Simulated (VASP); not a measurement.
# Ta3Ru (Cmmm) in VASP: further runs

The runs below take Ta3Ru through single point, with PBEsol.

Everything below comes from runs of VASP 6.6.1. Logs are shortened: lines on timing, memory, paths and dates and some standing lists are left out, and cuts for length are marked.

**1. The cell of the first run**

The structure is orthorhombic, space group Cmmm (No. 65). The conventional cell has a = 3.171 Å, b = 4.497 Å, c = 8.877 Å, α = 90.00°, β = 90.00°, γ = 90.00°. Ta (site symmetry mm2) has 4 Ru at 2.63 to 3.08 Å and 10 Ta at 2.75 to 3.24 Å within 3.5 Å. Ta (site symmetry mmm) has 14 Ta at 2.75 to 3.24 Å within 3.6 Å. Ru (site symmetry mmm) has 8 Ta at 2.63 to 3.08 Å and 6 Ru at 2.75 to 3.17 Å within 3.5 Å.

**2. Single point, PBEsol (strain -0.030 along x and y, +0.015 along z)**

Contents of INCAR:

```
SYSTEM = Ta3Ru
PREC = Accurate ; ENCUT = 520
EDIFF = 1E-6 ; ISMEAR = 0
SIGMA = 0.15 ; LREAL = .FALSE.
LASPH = .TRUE. ; NELM = 80
ALGO = Fast ; ISIF = 2
LWAVE = .FALSE. ; LCHARG = .TRUE.
GGA = PS ; LELF = .TRUE.
LVHAR = .TRUE. ; NBANDS = 32
```

Contents of KPOINTS:

```
Automatic mesh
0
G
  18 18 6
  0 0 0
```

Contents of POSCAR:

```
Ta3Ru
1.0
    1.5855836254     -2.2485055406      0.0000000000
    1.5855836254      2.2485055406      0.0000000000
    0.0000000000      0.0000000000      8.8769588924
Ta Ru
3 1
Direct
    0.5000000000      0.5000000000      0.7635524487
    0.0000000000      0.0000000000      0.5000000000
    0.5000000000      0.5000000000      0.2364475513
    0.0000000000      0.0000000000      0.0000000000
```

Potentials or basis: VASP PAW PBE potentials, release 64 (Ta_pv, Ru_pv).

Started as:

```bash
$ cat potpaw_PBE.64/Ta_pv/POTCAR potpaw_PBE.64/Ru_pv/POTCAR > POTCAR
$ mpirun -np 1 vasp_std > vasp.out
```

OUTCAR:

```text
SYSTEM = Ta3Ru
   PREC = Accurate
   ENCUT = 520
   EDIFF = 1E-6
   ISMEAR = 0
   LREAL = .FALSE.
   LASPH = .TRUE.
   NELM = 80
   ISIF = 2
   GGA = PS

 ion  position               nearest neighbor table
   1  0.500  0.500  0.764-   4 2.63   4 2.63   2 2.83   2 2.83   4 3.08   4 3.08   2 3.24   2 3.24

   2  0.000  0.000  0.500-   1 2.83   3 2.83   1 2.83   3 2.83   1 3.24   3 3.24   1 3.24   3 3.24

   3  0.500  0.500  0.236-   4 2.63   4 2.63   2 2.83   2 2.83   4 3.08   4 3.08   2 3.24   2 3.24

   4  0.000  0.000  0.000-   1 2.63   3 2.63   1 2.63   3 2.63   1 3.08   3 3.08   1 3.08   3 3.08

  LATTYP: Found a base centered orthorhombic cell.
 ALAT       =     3.1711672508
 B/A-ratio  =     1.4180933157
 C/A-ratio  =     2.7992717477

  Lattice vectors:

 A1 = (   1.5855836254,  -2.2485055406,   0.0000000000)
 A2 = (   1.5855836254,   2.2485055406,   0.0000000000)
 A3 = (   0.0000000000,   0.0000000000,   8.8769588924)

Analysis of symmetry for initial positions (statically):
=====================================================================
 Subroutine PRICEL returns:
 Original cell was already a primitive cell.

 Routine SETGRP: Setting up the symmetry group for a
 base centered orthorhombic supercell.

 Subroutine GETGRP returns: Found  8 space group operations
 (whereof  8 operations were pure point group operations)
 out of a pool of  8 trial point group operations.

The static configuration has the point symmetry D_2h.

Analysis of symmetry for dynamics (positions and initial velocities):
=====================================================================
 Subroutine PRICEL returns:
 Original cell was already a primitive cell.

 Routine SETGRP: Setting up the symmetry group for a
 base centered orthorhombic supercell.

 Subroutine GETGRP returns: Found  8 space group operations
 (whereof  8 operations were pure point group operations)
 out of a pool of  8 trial point group operations.

The dynamic configuration has the point symmetry D_2h.

 Subroutine INISYM returns: Found  8 space group operations
 (whereof  8 operations are pure point group operations),
 and found     1 'primitive' translations

----------------------------------------------------------------------------------------

                                     Primitive cell

  volume of cell :      63.2962

  direct lattice vectors                    reciprocal lattice vectors
     1.585583625 -2.248505541  0.000000000     0.315341299 -0.222369921  0.000000000
     1.585583625  2.248505541  0.000000000     0.315341299  0.222369921  0.000000000
     0.000000000  0.000000000  8.876958892     0.000000000  0.000000000  0.112651192

  length of vectors
     2.751336511  2.751336511  8.876958892     0.385860748  0.385860748  0.112651192

  position of ions in fractional coordinates (direct lattice)
     0.500000000  0.500000000  0.763552449
     0.000000000  0.000000000  0.500000000
     0.500000000  0.500000000  0.236447551
     0.000000000  0.000000000  0.000000000

  ion indices of the primitive-cell ions
   primitive index   ion index
                 1           1
                 2           2
                 3           3
                 4           4

----------------------------------------------------------------------------------------

 KPOINTS: Automatic mesh

Automatic generation of k-mesh.
 Grid dimensions read from file:
 generate k-points for:   18   18    6

 Generating k-lattice:

  Cartesian coordinates                     Fractional coordinates (reciprocal lattice)
     0.017518961 -0.012353885  0.000000000     0.055555556  0.000000000  0.000000000
     0.017518961  0.012353885  0.000000000     0.000000000  0.055555556  0.000000000
     0.000000000  0.000000000  0.018775199     0.000000000  0.000000000  0.166666667

  Length of vectors
     0.021436708  0.021436708  0.018775199

  Shift w.r.t. Gamma in fractional coordinates (k-lattice)
     0.000000000  0.000000000  0.000000000

 Subroutine IBZKPT returns following result:
 ===========================================

 Found    364 irreducible k-points:

 Following reciprocal coordinates:
            Coordinates               Weight
  0.000000  0.000000  0.000000      1.000000
  0.055556 -0.000000  0.000000      4.000000
  0.111111 -0.000000  0.000000      4.000000
  0.166667  0.000000  0.000000      4.000000
  0.222222 -0.000000  0.000000      4.000000
  0.277778  0.000000  0.000000      4.000000
[... 16 lines left out ...]
 -0.277778  0.055556  0.000000      4.000000
 -0.222222  0.055556  0.000000      4.000000
 [... further k-points ...]
   k-points           NKPTS =    364   k-points in BZ     NKDIM =    364   number of bands    NBANDS=     32
   number of dos      NEDOS =    301   number of ions     NIONS =      4
   total plane-waves  NPLWV =  28000
   dimension x,y,z NGX =    20 NGY =   20 NGZ =   70
   dimension x,y,z NGXF=    40 NGYF=   40 NGZF=  140
   ions per type =               3   1
   NGX,Y,Z   is equivalent  to a cutoff of  12.08, 12.08, 13.11 a.u.
   NGXF,Y,Z  is equivalent  to a cutoff of  24.17, 24.17, 26.22 a.u.
 SYSTEM =  Ta3Ru
   PREC   = accura    normal or accurate (medium, high low for compatibility)
   ISTART =      0    job   : 0-new  1-cont  2-samecut
   ICHARG =      2    charge: 1-file 2-atom 10-const
   ISPIN  =      1    spin polarized calculation?
   LNONCOLLINEAR =      F non collinear calculations
   LSORBIT =      F    spin-orbit coupling
   LASPH  =      T    aspherical Exc in radial PAW
   ENCUT  =  520.0 eV  38.22 Ry    6.18 a.u.   5.12  5.12 16.51*2*pi/ulx,y,z
   NELM   =     80;   NELMIN=  2; NELMDL= -5     # of ELM steps
   EDIFF  = 0.1E-05   stopping-criterion for ELM
   LREAL  =      F    real-space projection
   EDIFFG = 0.1E-04   stopping-criterion for IOM
   NSW    =      0    number of steps for IOM
   IBRION =     -1    ionic relax: 0-MD 1-quasi-New 2-CG
   NFREE  =      0    steps in history (QN), initial steepest desc. (CG)
   ISIF   =      2    stress and relaxation
   ISYM   =      2    0-nonsym 1-usesym 2-fastsym
   POTIM  = 0.5000    time-step for ionic-motion
   TEBEG  =    0.0;   TEEND  =   0.0 temperature during run
   PSTRESS=    0.0 pullay stress
   NELECT =      47.0000    total number of electrons
   NUPDOWN=      -1.0000    fix difference up-down
   EMIN   =  10.00;   EMAX   =-10.00  energy-range for DOS
   EFERMI =   0.00;   METHOD = LEGACY
   ISMEAR =     0;   SIGMA  =   0.15  broadening in eV -4-tet -1-fermi 0-gaus
   EFERMI_NEDOS =   21; number of points for ismear=-14 and -15
   IALGO  =     68    algorithm
   IMIX   =      4    mixing-type and parameters
     AMIX     =   0.40;   BMIX     =  1.00
     AMIX_MAG =   1.60;   BMIX_MAG =  1.00
  volume/ion in A,a.u.               =      15.82       106.79
  Fermi-wavevector in a.u.,A,eV,Ry     =   1.482456  2.801435 29.901176  2.197674
  Thomas-Fermi vector in A             =   2.596239
   LORBIT       =      0    0 simple, 1 ext, 2 COOP (PROOUT), +10 PAW based schemes
   GGA     = PS    functional components
   LHFCALC =     F    Hartree Fock is set to
   AEXX    =    0.0000 exact exchange contribution
   IVDW    =     0    specifies the selected vdW correction
   LEPSILON=     F    determine dielectric tensor
   LRPA    =     F    only Hartree local field effects (RPA)
 non-spin polarized calculation
 RMM-DIIS sequential band-by-band and
 Gauss-broadening in eV      SIGMA  =   0.15
  energy-cutoff  :      520.00
  volume of cell :       63.30
 maximum number of plane-waves:      1732
   NGX = 11   NGY = 11   NGZ = 33

 number of electron      47.0000007 magnetization

 Free energy of the ion-electron system (eV)
  ---------------------------------------------------
  ext. energy  EPLUGINS =         0.00000000
  ---------------------------------------------------
  free energy    TOTEN  =       -48.07563238 eV

  energy without entropy =      -48.02992269  energy(sigma->0) =      -48.05277753

 E-fermi :   7.6493     XC(G=0): -13.3988

 val. band max:        7.6487790380   @ k =  -0.2778   0.2222   0.1667
 cond. band min:       7.6494569867   @ k =   0.2222   0.1111   0.1667
 fundamental gap:      0.0006779487
 Fermi energy:         7.6492920188

 k-point     1 :       0.0000    0.0000    0.0000
  band No.  band energies     occupation
      1     -35.2689      2.00000
      2     -35.0349      2.00000
      3     -34.8035      2.00000
      4     -26.6065      2.00000
      5     -26.3059      2.00000
      6     -25.7053      2.00000
[... 24 lines left out ...]
     31      11.5042      0.00000
     32      11.5946      0.00000

 k-point     2 :       0.0556   -0.0000    0.0000
  band No.  band energies     occupation
      1     -35.2670      2.00000
      2     -35.0422      2.00000
      3     -34.8117      2.00000
      4     -26.5976      2.00000
      5     -26.3037      2.00000
      6     -25.7242      2.00000
[... 24 lines left out ...]
     31      11.3958      0.00000
     32      11.5379      0.00000

 k-point     3 :       0.1111   -0.0000    0.0000
  band No.  band energies     occupation
      1     -35.2617      2.00000
      2     -35.0655      2.00000
      3     -34.8326      2.00000
      4     -26.5722      2.00000
      5     -26.2989      2.00000
      6     -25.7945      2.00000
[... 24 lines left out ...]
     31      11.4046      0.00000
     32      11.4654      0.00000

 k-point     4 :       0.1667    0.0000    0.0000
  band No.  band energies     occupation
      1     -35.2534      2.00000
      2     -35.1077      2.00000
      3     -34.8577      2.00000
      4     -26.5343      2.00000
      5     -26.2976      2.00000
      6     -25.9351      2.00000
[... 654 lines left out ...]
     31      12.1100      0.00000
     32      12.2859      0.00000

 k-point    23 :      -0.2778    0.0556    0.0000
  band No.  band energies     occupation
      1     -35.2329      2.00000
      2     -35.2216      2.00000
      3     -34.9061      2.00000
      4     -26.4912      2.00000
      5     -26.3398      2.00000
      6     -26.2592      2.00000
[... 24 lines left out ...]
     31      11.9198      0.00000
     32      12.0302      0.00000

 k-point    24 :      -0.2222    0.0556    0.0000
  band No.  band energies     occupation
      1     -35.2435      2.00000
      2     -35.1511      2.00000
      3     -34.8913      2.00000
      4     -26.5035      2.00000
      5     -26.2895      2.00000
      6     -26.0708      2.00000
[... 24 lines left out ...]
     31      11.2201      0.00000
     32      11.7052      0.00000

 [... further k-points ...]

------------------------ aborting loop because EDIFF is reached ----------------------------------------

  FORCE on cell =-STRESS in cart. coord.  units (eV):
  Direction    XX          YY          ZZ          XY          YZ          ZX
  --------------------------------------------------------------------------------------
  -------------------------------------------------------------------------------------
  Total        4.9487801      5.9965842      2.8530160      0.0000000      0.0000000      0.0000000
  in kB      125.2654848    151.7879169     72.2166728      0.0000000      0.0000000      0.0000000
  external PRESSURE =     116.4233582 kB  Pullay stress =       0.0000000 kB

 VOLUME and BASIS-vectors are now :
 -----------------------------------------------------------------------------
  energy-cutoff  :      520.00
  volume of cell :       63.30
      direct lattice vectors                 reciprocal lattice vectors
     1.585583625 -2.248505541  0.000000000     0.315341299 -0.222369921  0.000000000
     1.585583625  2.248505541  0.000000000     0.315341299  0.222369921  0.000000000
     0.000000000  0.000000000  8.876958892     0.000000000  0.000000000  0.112651192

 POSITION                                       TOTAL-FORCE (eV/Angst)
 -----------------------------------------------------------------------------------
      1.58558      0.00000      6.77802         0.000000     -0.000000     -0.061253
      0.00000      0.00000      4.43848         0.000000      0.000000     -0.000000
      1.58558      0.00000      2.09894        -0.000000     -0.000000      0.061253
      0.00000      0.00000      0.00000         0.000000     -0.000000     -0.000000
 -----------------------------------------------------------------------------------
    total drift:                               -0.000000      0.000000      0.000000

  FREE ENERGIE OF THE ION-ELECTRON SYSTEM (eV)
  ---------------------------------------------------
  free  energy   TOTEN  =       -48.0756323770 eV

  energy  without entropy=      -48.0299226868  energy(sigma->0) =      -48.05277753
```

Run time: 20 min. Hardware: 1 thread of AMD EPYC 7R43 (Zen 3), shared host; peak memory 0.62 GiB.

Results:

| Quantity | Value |
| --- | --- |
| Free energy | -48.0756 eV |
| Pressure | 11.6 GPa |
| Largest force | 0.061 eV/Å |
| Band gap on the k mesh | zero (an odd number of electrons rules out a gap without spin polarisation) |

Forces in eV/Å, atoms in the order of the input:
```
Ta   0.000  0.000 -0.061
Ta   0.000  0.000  0.000
Ta   0.000  0.000  0.061
Ru   0.000  0.000  0.000
```

Levels at points of the mesh, in eV from the Fermi level:
```tsv
k point	band 20	band 21	band 22	band 23	band 24	band 25	band 26	band 27	band 28	band 29
(0.00, 0.00, 0.00)	-1.42	-1.15	-1.07	-0.46	-0.32	0.05	0.66	1.91	2.41	3.33
(0.50, 0.00, 0.00)	-2.08	-1.34	-1.13	0.03	0.13	1.60	1.83	3.32	3.64	4.03
(0.50, 0.50, 0.00)	-2.73	-0.18	0.07	0.76	1.47	1.59	1.77	3.16	3.87	5.49
(0.00, 0.00, 0.50)	-1.47	-0.71	-0.68	-0.32	-0.15	-0.03	0.70	0.77	1.59	3.43
(0.50, 0.00, 0.50)	-1.94	-0.53	-0.47	-0.15	0.45	0.51	0.83	3.77	3.85	4.04
(0.50, 0.50, 0.50)	-1.04	-0.53	-0.43	0.44	1.47	2.30	3.10	3.16	3.86	4.42
```

Caveat: the cell differs from its parent crystal (strain -0.030 along x and y, +0.015 along z); the stress differs along the axes, from 7 to 15 GPa; the PAW data sets were made with another functional, which shifts forces and pressure a little; spin-orbit coupling is left out, which moves the levels of the heavy elements.

**3. Single point, PBEsol (strain -0.015 along x and y, -0.015 along z)**

Contents of INCAR:

```
SYSTEM = Ta3Ru
PREC = Accurate
ENCUT = 520
EDIFF = 1E-6
ISMEAR = 0
SIGMA = 0.15
LREAL = .False.
LASPH = .True.
NELM = 80
ALGO = Fast
ISIF = 2
LWAVE = .False.
LCHARG = .False.
GGA = PS
NBANDS = 32
```

Contents of KPOINTS:

```
regular mesh
0
Gamma
  18 18 6
  0 0 0
```

Contents of POSCAR:

```
Ta3Ru
1.0
    1.6101029598     -2.2832762449      0.0000000000
    1.6101029598      2.2832762449      0.0000000000
    0.0000000000      0.0000000000      8.6145857232
Ta Ru
3 1
Direct
    0.5000000000      0.5000000000      0.7635524487
    0.0000000000      0.0000000000      0.5000000000
    0.5000000000      0.5000000000      0.2364475513
    0.0000000000      0.0000000000      0.0000000000
```

Potentials or basis: VASP PAW PBE potentials, release 64 (Ta_pv, Ru_pv).

Started as:

```bash
$ cat potpaw_PBE.64/Ta_pv/POTCAR potpaw_PBE.64/Ru_pv/POTCAR > POTCAR
$ mpirun -np 1 vasp_std > vasp.out
```

It took 19 min on 1 thread of AMD EPYC 7R43 (Zen 3), shared host; peak memory 0.63 GiB.

It converged, with:

| Property | Result |
| --- | --- |
| Free energy | -48.1116 eV |
| Pressure | 12.2 GPa |
| Largest force | 0.146 eV/Å |
| Band gap on the k mesh | zero (an odd number of electrons rules out a gap without spin polarisation) |

Forces in eV/Å, atoms in the order of the input:
```
Ta   0.000  0.000 -0.146
Ta   0.000  0.000  0.000
Ta   0.000  0.000  0.146
Ru   0.000  0.000  0.000
```

Stress tensor (GPa, compression positive):
```
12.32  0.00  0.00
 0.00 11.20  0.00
 0.00  0.00 13.06
```

Levels at points of the mesh, in eV from the Fermi level:
```csv
k point,band 21,band 22,band 23,band 24,band 25,band 26,band 27,band 28
"(0.00, 0.00, 0.00)",-1.14,-1.01,-0.48,-0.16,0.29,0.97,2.08,2.43
"(0.50, 0.00, 0.00)",-1.41,-1.19,-0.01,0.10,1.54,1.74,3.18,3.42
"(0.50, 0.50, 0.00)",-0.13,-0.09,0.62,1.26,1.33,1.82,3.63,4.28
"(0.00, 0.00, 0.50)",-0.57,-0.48,-0.44,0.01,0.29,1.08,1.12,1.12
"(0.50, 0.00, 0.50)",-0.62,-0.53,-0.15,0.41,0.46,0.77,3.55,3.65
"(0.50, 0.50, 0.50)",-0.61,-0.48,0.67,1.26,2.61,3.16,3.25,3.91
```

Caveat: the cell differs from its parent crystal (strain -0.015 along x and y, -0.015 along z); the cell stands under pressure; the PAW data sets were made with another functional, which shifts forces and pressure a little; spin-orbit coupling is left out, which moves the levels of the heavy elements.

[end of part 1 of 2]
